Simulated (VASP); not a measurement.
# YAl3 (Pm-3m) in VASP: settings compared, part 2 of 2

VASP 6.6.1. Earlier steps stand in the parts before.

## (4) Single point, PBEsol

Contents of INCAR:

```
SYSTEM = YAl3
PREC = Accurate
ENCUT = 520
EDIFF = 1E-6
ISMEAR = -1
SIGMA = 0.2
LREAL = .FALSE.
LASPH = .TRUE.
NELM = 100
ALGO = Normal
ISIF = 2
LWAVE = .FALSE.
LCHARG = .TRUE.
GGA = PS
LELF = .TRUE.
LVHAR = .TRUE.
NBANDS = 18
```

Contents of KPOINTS:

```
Automatic mesh
0
Gamma
  4 4 4
  0.5 0.5 0.5
```

Contents of POSCAR:

```
YAl3
1.0
    4.2400300000      0.0000000000      0.0000000000
    0.0000000000      4.2400300000      0.0000000000
    0.0000000000      0.0000000000      4.2400300000
Y Al
1 3
Direct
    0.0000000000      0.0000000000      0.0000000000
    0.0000000000      0.5000000000      0.5000000000
    0.5000000000      0.5000000000      0.0000000000
    0.5000000000      0.0000000000      0.5000000000
```

Potentials or basis: VASP PAW PBE potentials, release 64 (Y_sv, Al).

The run is started by

```sh
$ cat potpaw_PBE.64/Y_sv/POTCAR potpaw_PBE.64/Al/POTCAR > POTCAR
$ mpirun -np 1 vasp_std > vasp.out
```

OUTCAR:

```text
SYSTEM = YAl3
   PREC = Accurate
   ENCUT = 520
   EDIFF = 1E-6
   ISMEAR = -1
   LREAL = .FALSE.
   LASPH = .TRUE.
   NELM = 100
   ISIF = 2
   GGA = PS

 ion  position               nearest neighbor table
   1  0.000  0.000  0.000-   2 3.00   3 3.00   4 3.00   2 3.00   4 3.00   2 3.00   3 3.00   2 3.00
                             3 3.00   4 3.00   4 3.00   3 3.00
   2  0.000  0.500  0.500-   1 3.00   3 3.00   4 3.00   1 3.00   3 3.00   1 3.00   4 3.00   1 3.00
                             3 3.00   4 3.00   3 3.00   4 3.00
   3  0.500  0.500  0.000-   1 3.00   2 3.00   4 3.00   2 3.00   4 3.00   1 3.00   4 3.00   4 3.00
                             1 3.00   2 3.00   2 3.00   1 3.00
   4  0.500  0.000  0.500-   1 3.00   2 3.00   3 3.00   1 3.00   3 3.00   2 3.00   3 3.00   3 3.00
                             1 3.00   2 3.00   1 3.00   2 3.00

  LATTYP: Found a simple cubic cell.
 ALAT       =     4.2400300000

  Lattice vectors:

 A1 = (   4.2400300000,   0.0000000000,   0.0000000000)
 A2 = (   0.0000000000,   4.2400300000,   0.0000000000)
 A3 = (   0.0000000000,   0.0000000000,   4.2400300000)

Analysis of symmetry for initial positions (statically):
=====================================================================
 Subroutine PRICEL returns:
 Original cell was already a primitive cell.

 Routine SETGRP: Setting up the symmetry group for a
 simple cubic supercell.

 Subroutine GETGRP returns: Found 48 space group operations
 (whereof 48 operations were pure point group operations)
 out of a pool of 48 trial point group operations.

The static configuration has the point symmetry O_h .

Analysis of symmetry for dynamics (positions and initial velocities):
=====================================================================
 Subroutine PRICEL returns:
 Original cell was already a primitive cell.

 Routine SETGRP: Setting up the symmetry group for a
[... 107 lines left out ...]
   IMIX   =      4    mixing-type and parameters
     AMIX     =   0.40;   BMIX     =  1.00
     AMIX_MAG =   1.60;   BMIX_MAG =  1.00
  volume/ion in A,a.u.               =      19.06       128.60
  Fermi-wavevector in a.u.,A,eV,Ry     =   1.048051  1.980530 14.944798  1.098412
  Thomas-Fermi vector in A             =   2.182957
   LORBIT       =      0    0 simple, 1 ext, 2 COOP (PROOUT), +10 PAW based schemes
   GGA     = PS    functional components
   LHFCALC =     F    Hartree Fock is set to
   AEXX    =    0.0000 exact exchange contribution
   IVDW    =     0    specifies the selected vdW correction
   LEPSILON=     F    determine dielectric tensor
   LRPA    =     F    only Hartree local field effects (RPA)
 non-spin polarized calculation
  energy-cutoff  :      520.00
  volume of cell :       76.23
 maximum number of plane-waves:      2063
 NGX is ok and might be reduce to    32
   NGX = 15   NGY = 15   NGZ = 15

 number of electron      20.0000003 magnetization

 Free energy of the ion-electron system (eV)
  ---------------------------------------------------
  ext. energy  EPLUGINS =         0.00000000
  ---------------------------------------------------
  free energy    TOTEN  =       -20.99019936 eV

  energy without entropy =      -20.81653809  energy(sigma->0) =      -20.90336872

 E-fermi :   6.3677     XC(G=0): -10.3075

 val. band max:        6.2344521204   @ k =   0.3750   0.1250   0.1250
 cond. band min:       6.9197557810   @ k =   0.3750   0.3750   0.1250
 fundamental gap:      0.6853036606
 Fermi energy:         6.3676929338

 k-point     1 :       0.1250    0.1250    0.1250
  band No.  band energies     occupation
      1     -35.2797      2.00000
      2     -15.4450      2.00000
      3     -15.4418      2.00000
      4     -15.4418      2.00000
      5      -2.5518      2.00000
      6       2.8899      2.00000
[... 61 lines left out ...]
      5       0.1611      2.00000
      6       1.7065      2.00000
[... 10 lines left out ...]
     17      11.9808      0.00000
     18      13.6005      0.00000

------------------------ aborting loop because EDIFF is reached ----------------------------------------

  FORCE on cell =-STRESS in cart. coord.  units (eV):
  Direction    XX          YY          ZZ          XY          YZ          ZX
  --------------------------------------------------------------------------------------
  -------------------------------------------------------------------------------------
  Total       -0.3800183     -0.3800183     -0.3800183      0.0000000      0.0000000      0.0000000
  in kB       -7.9874538     -7.9874538     -7.9874538      0.0000000      0.0000000      0.0000000
  external PRESSURE =      -7.9874538 kB  Pullay stress =       0.0000000 kB

 VOLUME and BASIS-vectors are now :
 -----------------------------------------------------------------------------
  energy-cutoff  :      520.00
  volume of cell :       76.23
      direct lattice vectors                 reciprocal lattice vectors
     4.240030000  0.000000000  0.000000000     0.235847388  0.000000000  0.000000000
     0.000000000  4.240030000  0.000000000     0.000000000  0.235847388  0.000000000
     0.000000000  0.000000000  4.240030000     0.000000000  0.000000000  0.235847388

 POSITION                                       TOTAL-FORCE (eV/Angst)
 -----------------------------------------------------------------------------------
      0.00000      0.00000      0.00000         0.000000      0.000000      0.000000
      0.00000      2.12001      2.12001         0.000000      0.000000      0.000000
      2.12001      2.12001      0.00000         0.000000      0.000000      0.000000
      2.12001      0.00000      2.12001         0.000000      0.000000      0.000000
 -----------------------------------------------------------------------------------
    total drift:                               -0.000000      0.000000      0.000000

  FREE ENERGIE OF THE ION-ELECTRON SYSTEM (eV)
  ---------------------------------------------------
  free  energy   TOTEN  =       -20.9901993630 eV

  energy  without entropy=      -20.8165380869  energy(sigma->0) =      -20.90336872
```

OSZICAR:

```text
N       E                     dE             d eps       ncg     rms          rms(c)
DAV:   1     0.353245857673E+02    0.35325E+02   -0.86418E+03   144   0.987E+02
DAV:   2    -0.191761484589E+02   -0.54501E+02   -0.53420E+02   186   0.167E+02
DAV:   3    -0.213027284055E+02   -0.21266E+01   -0.21121E+01   206   0.251E+01
DAV:   4    -0.213455796896E+02   -0.42851E-01   -0.42807E-01   214   0.353E+00
DAV:   5    -0.213462550149E+02   -0.67533E-03   -0.67531E-03   170   0.383E-01    0.334E+01
DAV:   6    -0.210743434400E+02    0.27191E+00   -0.32364E-01   158   0.312E+00    0.212E+01
DAV:   7    -0.210014857432E+02    0.72858E-01   -0.49418E-01   220   0.332E+00    0.184E+00
DAV:   8    -0.209903116335E+02    0.11174E-01   -0.72323E-02   152   0.154E+00    0.374E-01
DAV:   9    -0.209901996484E+02    0.11199E-03   -0.69272E-03   170   0.431E-01    0.142E-01
DAV:  10    -0.209902063140E+02   -0.66656E-05   -0.12704E-04   192   0.650E-02    0.561E-02
DAV:  11    -0.209902049547E+02    0.13593E-05   -0.10534E-04   178   0.551E-02    0.637E-02
DAV:  12    -0.209901995374E+02    0.54172E-05   -0.18651E-05   154   0.282E-02    0.653E-03
DAV:  13    -0.209901993630E+02    0.17444E-06   -0.20836E-06   160   0.830E-03
   1 F= -.20990199E+02 E0= -.20903369E+02  d E =-.173661E+00
```

Wall time 14 s (1 thread of Intel Xeon Platinum 8375C at 2.90GHz (Ice Lake), shared host); peak memory 0.18 GiB.

What came out:

- Free energy: -20.9902 eV
- Pressure: -0.8 GPa
- Band gap on the k mesh: none (metal or under the smearing width)

Caveat: the k mesh is coarse (spacing up to 0.37 Å⁻¹), so the values aren't converged; the PAW data sets were made with another functional, which shifts forces and pressure a little.

## (5) Summary

| level | potentials or basis | gap on the mesh (eV) | pressure (GPa) |
| --- | --- | --- | --- |
| LDA | VASP PAW LDA potentials, release 64 (Y_sv, Al) | none | -2.8 |
| BLYP | VASP PAW PBE potentials, release 64 (Y_sv, Al) | none | 4.7 |
| PBEsol | VASP PAW PBE potentials, release 64 (Y_sv, Al) | none | -0.8 |

Alike in all rows: task single point; no spin polarisation; cell as given; k mesh 4 × 4 × 4, shifted; cutoff (eV) 520; smearing fermi-dirac 0.2 eV; the mesh is coarse, so values aren't converged.

Caveats: all runs use coarse meshes; the PAW data sets were made with another functional, which shifts forces and pressure a little (some runs).

Total energies depend on the potentials used, so only differences within one code and one set of settings carry meaning.
